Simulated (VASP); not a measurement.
# K3Rh5O12 (a cell with a defect) in VASP: further runs

K3Rh5O12 (a cell with a defect) is run at these levels: PBEsol; tasks: relaxation of the atoms, single point.

All numbers are computed with VASP 6.6.1; they aren't measurements. Logs are shortened: lines on timing, memory, paths and dates and some standing lists are left out, and cuts for length are marked.

### Step 1. The cell of the first run

The cell holds a defect, 20 atoms: a = 7.983 Å, b = 7.983 Å, c = 3.992 Å, α = 90.00°, β = 90.00°, γ = 90.00°.

### Step 2. Relaxation of the atoms, PBEsol

INCAR reads:

```
PREC = Accurate
ENCUT = 520
EDIFF = 1E-7
ISMEAR = -1
SIGMA = 0.1
LREAL = False
LASPH = True
NELM = 120
ALGO = Normal
ISIF = 2
LWAVE = False
LCHARG = False
GGA = PS
IBRION = 2
NSW = 45
EDIFFG = -0.03
GGA_COMPAT = False
NELMIN = 4
KPAR = 4
```

KPOINTS reads:

```
regular mesh
0
Gamma
  2 2 3
```

POSCAR reads:

```
K3Rh5O12
1.0
    7.9831540000      0.0000000000      0.0000000000
    0.0000000000      7.9831540000      0.0000000000
    0.0000000000      0.0000000000      3.9915770000
Rh O K
5 12 3
Direct
    0.0000000000      0.0000000000      0.0000000000
    0.2500000000      0.2500000000      0.5000000000
    0.2500000000      0.7500000000      0.5000000000
    0.7500000000      0.2500000000      0.5000000000
    0.7500000000      0.7500000000      0.5000000000
    0.2500000000      0.2500000000      0.0000000000
    0.2500000000      0.0000000000      0.5000000000
    0.0000000000      0.2500000000      0.5000000000
    0.2500000000      0.7500000000      0.0000000000
    0.2500000000      0.5000000000      0.5000000000
    0.0000000000      0.7500000000      0.5000000000
    0.7500000000      0.2500000000      0.0000000000
    0.7500000000      0.0000000000      0.5000000000
    0.5000000000      0.2500000000      0.5000000000
    0.7500000000      0.7500000000      0.0000000000
    0.7500000000      0.5000000000      0.5000000000
    0.5000000000      0.7500000000      0.5000000000
    0.0000000000      0.5000000000      0.0000000000
    0.5000000000      0.0000000000      0.0000000000
    0.5000000000      0.5000000000      0.0000000000
```

Potentials or basis: VASP PAW PBE potentials, release 64 (Rh_pv, O, K_sv).

Launch:

```bash
$ cat potpaw_PBE.64/Rh_pv/POTCAR potpaw_PBE.64/O/POTCAR potpaw_PBE.64/K_sv/POTCAR > POTCAR
$ mpirun -np 4 vasp_std > vasp.out
```

OUTCAR:

```text
PREC = Accurate
   ENCUT = 520
   EDIFF = 1E-7
   ISMEAR = -1
   LREAL = False
   LASPH = True
   NELM = 120
   ISIF = 2
   GGA = PS
   IBRION = 2
   NSW = 45
   EDIFFG = -0.03
   NELMIN = 4

 ion  position               nearest neighbor table
   1  0.000  0.000  0.000-
   2  0.250  0.250  0.500-   6 2.00   7 2.00   8 2.00  10 2.00  14 2.00   6 2.00  19 3.46  20 3.46
                            18 3.46  18 3.46  19 3.46  20 3.46
   3  0.250  0.750  0.500-   7 2.00   9 2.00  10 2.00  11 2.00  17 2.00   9 2.00  19 3.46  20 3.46
                            18 3.46  18 3.46  19 3.46  20 3.46
   4  0.750  0.250  0.500-   8 2.00  12 2.00  13 2.00  14 2.00  16 2.00  12 2.00  19 3.46  20 3.46
                            18 3.46  18 3.46  19 3.46  20 3.46
   5  0.750  0.750  0.500-  11 2.00  13 2.00  15 2.00  16 2.00  17 2.00  15 2.00  19 3.46  20 3.46
                            18 3.46  18 3.46  19 3.46  20 3.46
   6  0.250  0.250  0.000-   2 2.00   2 2.00  19 2.82  20 2.82  18 2.82
   7  0.250  0.000  0.500-   2 2.00   3 2.00  19 2.82  19 2.82
   8  0.000  0.250  0.500-   2 2.00   4 2.00  18 2.82  18 2.82
   9  0.250  0.750  0.000-   3 2.00   3 2.00  19 2.82  20 2.82  18 2.82
  10  0.250  0.500  0.500-   2 2.00   3 2.00  18 2.82  20 2.82  18 2.82  20 2.82
  11  0.000  0.750  0.500-   3 2.00   5 2.00  18 2.82  18 2.82
  12  0.750  0.250  0.000-   4 2.00   4 2.00  19 2.82  20 2.82  18 2.82
  13  0.750  0.000  0.500-   4 2.00   5 2.00  19 2.82  19 2.82
  14  0.500  0.250  0.500-   2 2.00   4 2.00  19 2.82  20 2.82  19 2.82  20 2.82
  15  0.750  0.750  0.000-   5 2.00   5 2.00  19 2.82  20 2.82  18 2.82
  16  0.750  0.500  0.500-   4 2.00   5 2.00  18 2.82  20 2.82  18 2.82  20 2.82
  17  0.500  0.750  0.500-   3 2.00   5 2.00  19 2.82  20 2.82  19 2.82  20 2.82
  18  0.000  0.500  0.000-   6 2.82   8 2.82   9 2.82  10 2.82  11 2.82  12 2.82  15 2.82  16 2.82
                             8 2.82  10 2.82  11 2.82  16 2.82   2 3.46   3 3.46   4 3.46   5 3.46
  19  0.500  0.000  0.000-   6 2.82   7 2.82   9 2.82  12 2.82  13 2.82  14 2.82  15 2.82  17 2.82
                             7 2.82  13 2.82  14 2.82  17 2.82   2 3.46   3 3.46   4 3.46   5 3.46
  20  0.500  0.500  0.000-   6 2.82   9 2.82  10 2.82  12 2.82  14 2.82  15 2.82  16 2.82  17 2.82
                            10 2.82  14 2.82  16 2.82  17 2.82   2 3.46   3 3.46   4 3.46   5 3.46

  LATTYP: Found a simple tetragonal cell.
 ALAT       =     7.9831540000
 C/A-ratio  =     0.5000000000

  Lattice vectors:

 A1 = (   7.9831540000,   0.0000000000,   0.0000000000)
 A2 = (   0.0000000000,   7.9831540000,   0.0000000000)
 A3 = (   0.0000000000,   0.0000000000,   3.9915770000)

Analysis of symmetry for initial positions (statically):
=====================================================================
 Subroutine PRICEL returns:
 Original cell was already a primitive cell.

 Routine SETGRP: Setting up the symmetry group for a
 simple tetragonal supercell.

 Subroutine GETGRP returns: Found 16 space group operations
 (whereof 16 operations were pure point group operations)
 out of a pool of 16 trial point group operations.

The static configuration has the point symmetry D_4h.

Analysis of symmetry for dynamics (positions and initial velocities):
=====================================================================
 Subroutine PRICEL returns:
 Original cell was already a primitive cell.

 Routine SETGRP: Setting up the symmetry group for a
 simple tetragonal supercell.

 Subroutine GETGRP returns: Found 16 space group operations
 (whereof 16 operations were pure point group operations)
 out of a pool of 16 trial point group operations.

The dynamic configuration has the point symmetry D_4h.

 Subroutine INISYM returns: Found 16 space group operations
 (whereof 16 operations are pure point group operations),
 and found     1 'primitive' translations

----------------------------------------------------------------------------------------

                                     Primitive cell

  volume of cell :     254.3862

  direct lattice vectors                    reciprocal lattice vectors
     7.983154000  0.000000000  0.000000000     0.125263774  0.000000000  0.000000000
     0.000000000  7.983154000  0.000000000     0.000000000  0.125263774  0.000000000
     0.000000000  0.000000000  3.991577000     0.000000000  0.000000000  0.250527548

  length of vectors
     7.983154000  7.983154000  3.991577000     0.125263774  0.125263774  0.250527548

  position of ions in fractional coordinates (direct lattice)
     0.000000000  0.000000000  0.000000000
[... 70 lines left out ...]
            Coordinates               Weight
  0.000000  0.000000  0.000000      1.000000
  0.500000  0.000000  0.000000      2.000000
  0.500000  0.500000  0.000000      1.000000
  0.000000  0.000000  0.333333      2.000000
  0.500000  0.000000  0.333333      4.000000
  0.500000  0.500000  0.333333      2.000000
   k-points           NKPTS =      6   k-points in BZ     NKDIM =      6   number of bands    NBANDS=    104
   number of dos      NEDOS =    301   number of ions     NIONS =     20
   total plane-waves  NPLWV = 108000
   dimension x,y,z NGX =    60 NGY =   60 NGZ =   30
   dimension x,y,z NGXF=   120 NGYF=  120 NGZF=   60
   ions per type =               5  12   3
   NGX,Y,Z   is equivalent  to a cutoff of  12.49, 12.49, 12.49 a.u.
   NGXF,Y,Z  is equivalent  to a cutoff of  24.99, 24.99, 24.99 a.u.
 SYSTEM =  unknown system
   PREC   = accura    normal or accurate (medium, high low for compatibility)
   ISTART =      0    job   : 0-new  1-cont  2-samecut
   ICHARG =      2    charge: 1-file 2-atom 10-const
   ISPIN  =      1    spin polarized calculation?
   LNONCOLLINEAR =      F non collinear calculations
   LSORBIT =      F    spin-orbit coupling
   LASPH  =      T    aspherical Exc in radial PAW
   ENCUT  =  520.0 eV  38.22 Ry    6.18 a.u.  14.84 14.84  7.42*2*pi/ulx,y,z
   NELM   =    120;   NELMIN=  4; NELMDL= -5     # of ELM steps
   EDIFF  = 0.1E-06   stopping-criterion for ELM
   LREAL  =      F    real-space projection
   EDIFFG = -.3E-01   stopping-criterion for IOM
   NSW    =     45    number of steps for IOM
   IBRION =      2    ionic relax: 0-MD 1-quasi-New 2-CG
   NFREE  =      1    steps in history (QN), initial steepest desc. (CG)
   ISIF   =      2    stress and relaxation
   ISYM   =      2    0-nonsym 1-usesym 2-fastsym
   POTIM  = 0.5000    time-step for ionic-motion
   TEBEG  =    0.0;   TEEND  =   0.0 temperature during run
   PSTRESS=    0.0 pullay stress
   NELECT =     174.0000    total number of electrons
   NUPDOWN=      -1.0000    fix difference up-down
   EMIN   =  10.00;   EMAX   =-10.00  energy-range for DOS
   EFERMI =   0.00;   METHOD = LEGACY
   ISMEAR =    -1;   SIGMA  =   0.10  broadening in eV -4-tet -1-fermi 0-gaus
   EFERMI_NEDOS =   21; number of points for ismear=-14 and -15
   IALGO  =     38    algorithm
   IMIX   =      4    mixing-type and parameters
     AMIX     =   0.40;   BMIX     =  1.00
     AMIX_MAG =   1.60;   BMIX_MAG =  1.00
  volume/ion in A,a.u.               =      12.72        85.83
  Fermi-wavevector in a.u.,A,eV,Ry     =   1.442426  2.725789 28.308165  2.080591
  Thomas-Fermi vector in A             =   2.560947
   LORBIT       =      0    0 simple, 1 ext, 2 COOP (PROOUT), +10 PAW based schemes
   GGA     = PS    functional components
   LHFCALC =     F    Hartree Fock is set to
   AEXX    =    0.0000 exact exchange contribution
   IVDW    =     0    specifies the selected vdW correction
   LEPSILON=     F    determine dielectric tensor
   LRPA    =     F    only Hartree local field effects (RPA)
 conjugate gradient relaxation of ions
 non-spin polarized calculation
  energy-cutoff  :      520.00
  volume of cell :      254.39
 maximum number of plane-waves:      6894
 NGX is ok and might be reduce to    60
   NGX = 29   NGY = 29   NGZ = 15

--------------------------------------- Ionic step        1  -------------------------------------------

 number of electron     173.9999888 magnetization

 Free energy of the ion-electron system (eV)
  ---------------------------------------------------
  ext. energy  EPLUGINS =         0.00000000
  ---------------------------------------------------
  free energy    TOTEN  =      -117.61547698 eV

  energy without entropy =     -116.74237959  energy(sigma->0) =     -117.17892828

------------------------ aborting loop because EDIFF is reached ----------------------------------------

  FORCE on cell =-STRESS in cart. coord.  units (eV):
  Direction    XX          YY          ZZ          XY          YZ          ZX
  --------------------------------------------------------------------------------------
  -------------------------------------------------------------------------------------
  Total      -22.9383183    -22.9383183    -14.8187743      0.0000000      0.0000000      0.0000000
  in kB     -144.4703192   -144.4703192    -93.3317354      0.0000000      0.0000000      0.0000000
  external PRESSURE =    -127.4241246 kB  Pullay stress =       0.0000000 kB
[... 143 lines left out ...]
  FREE ENERGIE OF THE ION-ELECTRON SYSTEM (eV)
  ---------------------------------------------------
  free  energy   TOTEN  =      -118.1947021531 eV

  energy  without entropy=     -117.3856620590  energy(sigma->0) =     -117.79018211

[... ionic steps 4 to 17 ...]

--------------------------------------- Ionic step       18  -------------------------------------------

 number of electron     173.9999961 magnetization

------------------------ aborting loop because EDIFF is reached ----------------------------------------
[... 103 lines left out ...]
--------------------------------------- Ionic step       20  -------------------------------------------

 number of electron     173.9999955 magnetization

 Free energy of the ion-electron system (eV)
  ---------------------------------------------------
  ext. energy  EPLUGINS =         0.00000000
  ---------------------------------------------------
  free energy    TOTEN  =      -119.51041279 eV

  energy without entropy =     -118.76820452  energy(sigma->0) =     -119.13930866

 E-fermi :   3.6141     XC(G=0): -11.2278

 val. band max:        3.6036584859   @ k =   0.5000   0.0000   0.0000
 cond. band min:       3.6240789354   @ k =   0.5000   0.0000   0.0000
 fundamental gap:      0.0204204495
 Fermi energy:         3.6141234228

 k-point     1 :       0.0000    0.0000    0.0000
  band No.  band energies     occupation
      1     -44.0850      2.00000
      2     -44.0808      2.00000
      3     -44.0808      2.00000
      4     -44.0757      2.00000
      5     -44.0343      2.00000
      6     -44.0295      2.00000
[... 601 lines left out ...]
     98       6.4403      0.00000
     99       6.4458      0.00000
 [bands above 99 left out]

------------------------ aborting loop because EDIFF is reached ----------------------------------------

  FORCE on cell =-STRESS in cart. coord.  units (eV):
  Direction    XX          YY          ZZ          XY          YZ          ZX
  --------------------------------------------------------------------------------------
  -------------------------------------------------------------------------------------
  Total      -26.8166170    -26.8166170     -4.2023446      0.0000000      0.0000000     -0.0000000
  in kB     -168.8966539   -168.8966539    -26.4672442      0.0000000      0.0000000     -0.0000000
  external PRESSURE =    -121.4201840 kB  Pullay stress =       0.0000000 kB
[... 35 lines left out ...]
  FREE ENERGIE OF THE ION-ELECTRON SYSTEM (eV)
  ---------------------------------------------------
  free  energy   TOTEN  =      -119.5104127883 eV

  energy  without entropy=     -118.7682045235  energy(sigma->0) =     -119.13930866

 reached required accuracy - stopping structural energy minimisation
```

Wall time 21 min (4 MPI ranks of Intel Xeon Platinum 8375C at 2.90GHz (Ice Lake), shared host); peak memory 0.41 GiB.

What came out:

| Quantity | Value |
| --- | --- |
| Free energy | -119.5104 eV |
| Energy gained by relaxing | 94.7 meV/atom |
| Ionic steps | 20 |
| Pressure after relaxing | -12.1 GPa |
| Largest force after relaxing | 0.019 eV/Å |
| Band gap on the k mesh | zero (bands 87 and 88 overlap by 0.20 eV) |

Forces in eV/Å, atoms in the order of the input:
```
Rh   0.000  0.000  0.000
Rh  -0.001 -0.001  0.000
Rh  -0.001  0.001  0.000
Rh   0.001 -0.001  0.000
Rh   0.001  0.001  0.000
O   -0.004 -0.004  0.000
O   -0.019  0.000  0.000
O    0.000 -0.019  0.000
O   -0.004  0.004  0.000
O    0.002  0.000  0.000
O    0.000  0.019  0.000
O    0.004 -0.004  0.000
O    0.019  0.000  0.000
O    0.000  0.002  0.000
O    0.004  0.004  0.000
O   -0.002  0.000  0.000
O    0.000 -0.002  0.000
K    0.000  0.000  0.000
K    0.000  0.000  0.000
K    0.000  0.000  0.000
```

The path:
| step | energy change (eV) | largest force (eV/Å) | pressure (GPa) |
| --- | --- | --- | --- |
| 1 | 0.0000 | 1.0008 | -12.74 |
| 2 | -0.3839 | 0.8337 | -12.77 |
| 3 | -0.5792 | 1.3443 | -12.27 |
| 4 | -0.8587 | 1.0331 | -12.53 |
| 5 | -1.3299 | 0.5984 | -12.39 |
| 6 | -1.3786 | 0.6412 | -11.95 |
| 7 | -1.5657 | 0.5109 | -11.89 |
| 8 | -1.6494 | 0.6722 | -11.62 |
| 9 | -1.7590 | 0.3711 | -11.30 |
| 10 | -1.7659 | 0.3086 | -11.12 |
| 11 | -1.8034 | 0.2411 | -11.36 |
| 12 | -1.8350 | 0.2105 | -11.95 |
| 13 | -1.8510 | 0.2677 | -12.34 |
| 14 | -1.8519 | 0.1800 | -12.28 |
| 15 | -1.8755 | 0.1250 | -12.28 |
| 16 | -1.8911 | 0.0903 | -12.24 |
| 17 | -1.8915 | 0.0843 | -12.23 |
| 18 | -1.8925 | 0.1415 | -12.25 |
| 19 | -1.8936 | 0.0520 | -12.24 |
| 20 | -1.8949 | 0.0189 | -12.14 |

Final structure:
```
CELL_PARAMETERS angstrom
7.98315 0.00000 0.00000
0.00000 7.98315 0.00000
0.00000 0.00000 3.99158
ATOMIC_POSITIONS crystal
Rh 0.00000 0.00000 0.00000
Rh 0.24405 0.24405 0.50000
Rh 0.24405 0.75595 0.50000
Rh 0.75595 0.24405 0.50000
Rh 0.75595 0.75595 0.50000
O 0.19410 0.19410 0.00000
O 0.23077 0.00000 0.50000
O 0.00000 0.23077 0.50000
O 0.19410 0.80590 0.00000
O 0.24624 0.50000 0.50000
O 0.00000 0.76923 0.50000
O 0.80590 0.19410 0.00000
O 0.76923 0.00000 0.50000
O 0.50000 0.24624 0.50000
O 0.80590 0.80590 0.00000
O 0.75376 0.50000 0.50000
O 0.50000 0.75376 0.50000
K 0.00000 0.50000 0.00000
K 0.50000 0.00000 0.00000
K 0.50000 0.50000 0.00000
```

Levels at points of the mesh, in eV from the Fermi level:
```
           k point  band 85  band 86  band 87  band 88  band 89  band 90
(0.00, 0.00, 0.00)    -0.25    -0.15    -0.15    -0.09     0.04     0.19
(0.50, 0.00, 0.00)    -0.19    -0.13    -0.01     0.01     0.01     0.10
(0.50, 0.50, 0.00)    -0.22    -0.07    -0.07    -0.03     0.12     0.22
```

Caveat: the k points lie up to 0.52 Å⁻¹ apart; the PAW data sets were made with another functional, which shifts forces and pressure a little.

[end of part 1 of 2]
